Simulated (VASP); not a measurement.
# LuC2 (I4/mmm) in VASP: notebook

LuC2 is run at these levels: r2SCAN; tasks: electric field gradients.

Program: VASP 6.6.1. These are calculated values, not measurements. Logs are shortened: lines on timing, memory, paths and dates and some standing lists are left out, and cuts for length are marked.

## (1) The cell of the first run

Symmetry: I4/mmm, No. 139, tetragonal system. The conventional cell has a = 3.566 Å, b = 3.566 Å, c = 6.058 Å, α = 90.00°, β = 90.00°, γ = 90.00°. Lu (site symmetry 4/mmm) has 10 C at 2.38 to 2.60 Å within 3.1 Å. C (site symmetry 4mm) has 1 C at 1.31 Å within 1.8 Å.

## (2) Electric field gradients, r2SCAN

POSCAR reads:

```
LuC2
1.0
   -1.7829560000      1.7829560000      3.0289500000
    1.7829560000     -1.7829560000      3.0289500000
    1.7829560000      1.7829560000     -3.0289500000
Lu C
1 2
Direct
    0.0000000000      0.0000000000      0.0000000000
    0.6079370000      0.6079370000      0.0000000000
    0.3920630000      0.3920630000      0.0000000000
```

INCAR.step1 reads:

```
SYSTEM = LuC2
PREC = Accurate
ENCUT = 520
ISMEAR = -1
SIGMA = 0.05
LREAL = .False.
LASPH = .True.
NELM = 60
NBANDS = 24
GGA = PE
ALGO = Normal
EDIFF = 1E-4
LWAVE = .True.
LCHARG = .False.
```

INCAR.step2 reads:

```
SYSTEM = LuC2
PREC = Accurate
ENCUT = 520
EDIFF = 1E-8
ISMEAR = -1
SIGMA = 0.05
LREAL = .False.
LASPH = .True.
NELM = 60
ALGO = Normal
ISIF = 2
LWAVE = .False.
LCHARG = .False.
METAGGA = R2SCAN
LMIXTAU = .True.
LEFG = .True.
NBANDS = 24
ISTART = 1
```

KPOINTS reads:

```
Automatic mesh
0
Gamma
  11 11 11
  0 0 0
```

Potentials or basis: VASP PAW PBE potentials, release 64 (Lu, C).

The run is started by

```sh
cat potpaw_PBE.64/Lu/POTCAR potpaw_PBE.64/C/POTCAR > POTCAR
cp INCAR.step1 INCAR
mpirun -np 1 vasp_std > vasp.out
cp INCAR.step2 INCAR
mpirun -np 1 vasp_std > vasp.out
```

OUTCAR:

```text
SYSTEM = LuC2
   PREC = Accurate
   ENCUT = 520
   EDIFF = 1E-8
   ISMEAR = -1
   LREAL = .False.
   LASPH = .True.
   NELM = 60
   ISIF = 2
   METAGGA = R2SCAN
   ISTART = 1

 ion  position               nearest neighbor table
   1  0.000  0.000  0.000-   2 2.38   3 2.38   2 2.60   3 2.60   2 2.60   2 2.60   2 2.60   3 2.60
                             3 2.60   3 2.60
   2  0.608  0.608  0.000-   3 1.31   1 2.38   1 2.60   1 2.60   1 2.60   1 2.60
   3  0.392  0.392  0.000-   2 1.31   1 2.38   1 2.60   1 2.60   1 2.60   1 2.60

  LATTYP: Found a body centered tetragonal cell.
 ALAT       =     3.5659120000
 C/A-ratio  =     1.6988360902

  Lattice vectors:

 A1 = (  -1.7829560000,   1.7829560000,   3.0289500000)
 A2 = (   1.7829560000,  -1.7829560000,   3.0289500000)
 A3 = (   1.7829560000,   1.7829560000,  -3.0289500000)

Analysis of symmetry for initial positions (statically):
=====================================================================
 Subroutine PRICEL returns:
 Original cell was already a primitive cell.

 Routine SETGRP: Setting up the symmetry group for a
 body centered tetragonal supercell.

 Subroutine GETGRP returns: Found 16 space group operations
 (whereof 16 operations were pure point group operations)
 out of a pool of 16 trial point group operations.

The static configuration has the point symmetry D_4h.

Analysis of symmetry for dynamics (positions and initial velocities):
=====================================================================
 Subroutine PRICEL returns:
 Original cell was already a primitive cell.

 Routine SETGRP: Setting up the symmetry group for a
 body centered tetragonal supercell.

 Subroutine GETGRP returns: Found 16 space group operations
 (whereof 16 operations were pure point group operations)
 out of a pool of 16 trial point group operations.

The dynamic configuration has the point symmetry D_4h.

 Subroutine INISYM returns: Found 16 space group operations
 (whereof 16 operations are pure point group operations),
 and found     1 'primitive' translations

----------------------------------------------------------------------------------------

                                     Primitive cell

  volume of cell :      38.5153

  direct lattice vectors                    reciprocal lattice vectors
    -1.782956000  1.782956000  3.028950000     0.000000000  0.280433168  0.165073705
     1.782956000 -1.782956000  3.028950000     0.280433168  0.000000000  0.165073705
     1.782956000  1.782956000 -3.028950000     0.280433168  0.280433168  0.000000000

  length of vectors
     3.941116885  3.941116885  3.941116885     0.325410648  0.325410648  0.396592390

  position of ions in fractional coordinates (direct lattice)
     0.000000000  0.000000000  0.000000000
     0.607937000  0.607937000  0.000000000
     0.392063000  0.392063000  0.000000000

  ion indices of the primitive-cell ions
   primitive index   ion index
                 1           1
                 2           2
                 3           3

----------------------------------------------------------------------------------------

 KPOINTS: Automatic mesh

Automatic generation of k-mesh.
 Grid dimensions read from file:
 generate k-points for:   11   11   11

 Generating k-lattice:

  Cartesian coordinates                     Fractional coordinates (reciprocal lattice)
     0.000000000  0.025493924  0.015006700     0.090909091 -0.000000000  0.000000000
     0.025493924  0.000000000  0.015006700    -0.000000000  0.090909091  0.000000000
     0.025493924  0.025493924  0.000000000     0.000000000  0.000000000  0.090909091

  Length of vectors
     0.029582786  0.029582786  0.036053854

  Shift w.r.t. Gamma in fractional coordinates (k-lattice)
     0.000000000  0.000000000  0.000000000

 Subroutine IBZKPT returns following result:
 ===========================================

 Found    126 irreducible k-points:

 Following reciprocal coordinates:
            Coordinates               Weight
  0.000000  0.000000  0.000000      1.000000
  0.090909  0.000000  0.000000      8.000000
  0.181818 -0.000000  0.000000      8.000000
  0.272727  0.000000  0.000000      8.000000
  0.363636  0.000000  0.000000      8.000000
  0.454545  0.000000  0.000000      8.000000
[... 16 lines left out ...]
 -0.272727  0.181818  0.000000     16.000000
 -0.181818  0.181818  0.000000      4.000000
 [... further k-points ...]
   k-points           NKPTS =    126   k-points in BZ     NKDIM =    126   number of bands    NBANDS=     24
   number of dos      NEDOS =    301   number of ions     NIONS =      3
   total plane-waves  NPLWV =  27000
   dimension x,y,z NGX =    30 NGY =   30 NGZ =   30
   dimension x,y,z NGXF=    60 NGYF=   60 NGZF=   60
   ions per type =               1   2
   NGX,Y,Z   is equivalent  to a cutoff of  12.65, 12.65, 12.65 a.u.
   NGXF,Y,Z  is equivalent  to a cutoff of  25.31, 25.31, 25.31 a.u.
 SYSTEM =  LuC2
   PREC   = accura    normal or accurate (medium, high low for compatibility)
   ISTART =      1    job   : 0-new  1-cont  2-samecut
   ICHARG =      0    charge: 1-file 2-atom 10-const
   ISPIN  =      1    spin polarized calculation?
   LNONCOLLINEAR =      F non collinear calculations
   LSORBIT =      F    spin-orbit coupling
   LASPH  =      T    aspherical Exc in radial PAW
   ENCUT  =  520.0 eV  38.22 Ry    6.18 a.u.   7.33  7.33  7.33*2*pi/ulx,y,z
   NELM   =     60;   NELMIN=  2; NELMDL=  0     # of ELM steps
   EDIFF  = 0.1E-07   stopping-criterion for ELM
   LREAL  =      F    real-space projection
   EDIFFG = 0.1E-06   stopping-criterion for IOM
   NSW    =      0    number of steps for IOM
   IBRION =     -1    ionic relax: 0-MD 1-quasi-New 2-CG
   NFREE  =      0    steps in history (QN), initial steepest desc. (CG)
   ISIF   =      2    stress and relaxation
   ISYM   =      2    0-nonsym 1-usesym 2-fastsym
   POTIM  = 0.5000    time-step for ionic-motion
   TEBEG  =    0.0;   TEEND  =   0.0 temperature during run
   PSTRESS=    0.0 pullay stress
   NELECT =      33.0000    total number of electrons
   NUPDOWN=      -1.0000    fix difference up-down
   EMIN   =  10.00;   EMAX   =-10.00  energy-range for DOS
   EFERMI =   0.00;   METHOD = LEGACY
   ISMEAR =    -1;   SIGMA  =   0.05  broadening in eV -4-tet -1-fermi 0-gaus
   EFERMI_NEDOS =   21; number of points for ismear=-14 and -15
   IALGO  =     38    algorithm
   IMIX   =      4    mixing-type and parameters
     AMIX     =   0.40;   BMIX     =  1.00
     AMIX_MAG =   1.60;   BMIX_MAG =  1.00
  volume/ion in A,a.u.               =      12.84        86.64
  Fermi-wavevector in a.u.,A,eV,Ry     =   1.554897  2.938330 32.894880  2.417705
  Thomas-Fermi vector in A             =   2.658917
   LORBIT       =      0    0 simple, 1 ext, 2 COOP (PROOUT), +10 PAW based schemes
   METAGGA = R2SCAN    functional components
   LHFCALC =     F    Hartree Fock is set to
   AEXX    =    0.0000 exact exchange contribution
   IVDW    =     0    specifies the selected vdW correction
   LEPSILON=     F    determine dielectric tensor
   LRPA    =     F    only Hartree local field effects (RPA)
 non-spin polarized calculation
  energy-cutoff  :      520.00
  volume of cell :       38.52
 maximum number of plane-waves:      1055
 NGX is ok and might be reduce to    30
   NGX = 15   NGY = 15   NGZ = 15

 number of electron      32.9999992 magnetization

 Free energy of the ion-electron system (eV)
  ---------------------------------------------------
  ext. energy  EPLUGINS =         0.00000000
  ---------------------------------------------------
  free energy    TOTEN  =       -58.88909666 eV

  energy without entropy =      -58.88496132  energy(sigma->0) =      -58.88702899

 E-fermi :   4.7459     XC(G=0): -12.5457

 val. band max:        4.6931562921   @ k =   0.1818  -0.0000   0.0000
 cond. band min:       4.7879495238   @ k =  -0.3636   0.0909   0.0000
 fundamental gap:      0.0947932317
 Fermi energy:         4.7458656915

 k-point     1 :       0.0000    0.0000    0.0000
  band No.  band energies     occupation
      1     -53.3974      2.00000
      2     -23.4416      2.00000
      3     -23.4416      2.00000
      4     -23.1893      2.00000
      5     -12.4665      2.00000
      6      -2.0228      2.00000
[... 637 lines left out ...]
     23      14.2310      0.00000
     24      15.2670      0.00000

 [... further k-points ...]

------------------------ aborting loop because EDIFF is reached ----------------------------------------

  FORCE on cell =-STRESS in cart. coord.  units (eV):
  Direction    XX          YY          ZZ          XY          YZ          ZX
  --------------------------------------------------------------------------------------
  -------------------------------------------------------------------------------------
  Total       -0.0422243     -0.0422243     -0.8764857      0.0000000     -0.0000000      0.0000000
  in kB       -1.7564675     -1.7564675    -36.4604551      0.0000000     -0.0000000      0.0000000
  external PRESSURE =     -13.3244633 kB  Pullay stress =       0.0000000 kB

 VOLUME and BASIS-vectors are now :
 -----------------------------------------------------------------------------
  energy-cutoff  :      520.00
  volume of cell :       38.52
      direct lattice vectors                 reciprocal lattice vectors
    -1.782956000  1.782956000  3.028950000     0.000000000  0.280433168  0.165073705
     1.782956000 -1.782956000  3.028950000     0.280433168  0.000000000  0.165073705
     1.782956000  1.782956000 -3.028950000     0.280433168  0.280433168  0.000000000

 POSITION                                       TOTAL-FORCE (eV/Angst)
 -----------------------------------------------------------------------------------
      0.00000      0.00000      0.00000        -0.000000     -0.000000      0.000000
      0.00000      0.00000      3.68282         0.000000      0.000000     -0.360060
      0.00000      0.00000      2.37508         0.000000      0.000000      0.360060
 -----------------------------------------------------------------------------------
    total drift:                                0.000000      0.000000      0.000000

  FREE ENERGIE OF THE ION-ELECTRON SYSTEM (eV)
  ---------------------------------------------------
  free  energy   TOTEN  =       -58.8890966615 eV

  energy  without entropy=      -58.8849613248  energy(sigma->0) =      -58.88702899

 Electric field gradients (V/A^2)
---------------------------------------------------------------------
 ion       V_xx      V_yy      V_zz      V_xy      V_xz      V_yz
---------------------------------------------------------------------
   1     147.602   147.602  -295.204     0.001     0.002     0.002
   2      31.636    31.636   -63.272    -0.000    -0.000    -0.000
   3      31.636    31.636   -63.272    -0.000    -0.000    -0.000
---------------------------------------------------------------------

 Electric field gradients after diagonalization (V/A^2)
 (convention: |V_zz| > |V_xx| > |V_yy|)
----------------------------------------------------------------------
 ion       V_xx      V_yy      V_zz     asymmetry (V_yy - V_xx)/ V_zz
----------------------------------------------------------------------
   1     147.603   147.601  -295.204       0.000
   2      31.636    31.636   -63.272       0.000
   3      31.636    31.636   -63.272       0.000
----------------------------------------------------------------------

           NMR quadrupolar parameters

 Cq : quadrupolar parameter    Cq=e*Q*V_zz/h
 eta: asymmetry parameters     (V_yy - V_xx)/ V_zz
 Q  : nuclear electric quadrupole moment in mb (millibarn)
----------------------------------------------------------------------
 ion       Cq(MHz)       eta       Q (mb)
----------------------------------------------------------------------
   1      -0.714       0.000       1.000
   2      -0.153       0.000       1.000
   3      -0.153       0.000       1.000
----------------------------------------------------------------------
```

It took 6.3 min on 1 thread of Intel Xeon 6975P-C (Granite Rapids), shared host; peak memory 0.26 GiB.

What came out:

```yaml
Free_energy: -58.8891 eV
Pressure: -1.3 GPa
Largest_force: 0.360 eV/Å
Band_gap_on_the_k_mesh: zero (an odd number of electrons rules out a gap without spin polarisation)
Largest_electric_field_gradient_by_atom: Lu -295.2; C -63.3 V/Å²
```

Forces in eV/Å, atoms in the order of the input:
```
Lu   0.000  0.000  0.000
C    0.000  0.000 -0.360
C    0.000  0.000  0.360
```

Stress tensor (GPa, compression positive):
```
-0.18  0.00  0.00
 0.00 -0.18  0.00
 0.00  0.00 -3.65
```

Levels at points of the mesh, in eV from the Fermi level:
```csv
k point,band 12,band 13,band 14,band 15,band 16,band 17,band 18,band 19,band 20,band 21
"(0.00, 0.00, 0.00)",-5.32,-5.32,-4.44,-3.32,-3.32,-0.76,-0.76,0.69,2.84,3.62
```

Electric field gradients, principal values (V/Å²):
```
atom    least   middle  greatest (by size)
1 Lu  147.601  147.603            -295.204
 2 C   31.636   31.636             -63.272
 3 C   31.636   31.636             -63.272
```

Caveat: without QUAD_EFG the Cq values of the log hold for a quadrupole moment of 1 mb, not for the nuclei; the PAW data sets were made with another functional, which shifts forces and pressure a little; spin-orbit coupling is left out, which moves the levels of the heavy elements; an odd number of electrons without spin polarisation forces a metal; a magnetic or distorted state may lie lower.

(Continued in part 2 of 3.)

The gap in the log of VASP goes by the Fermi energy; the results here count the filled bands.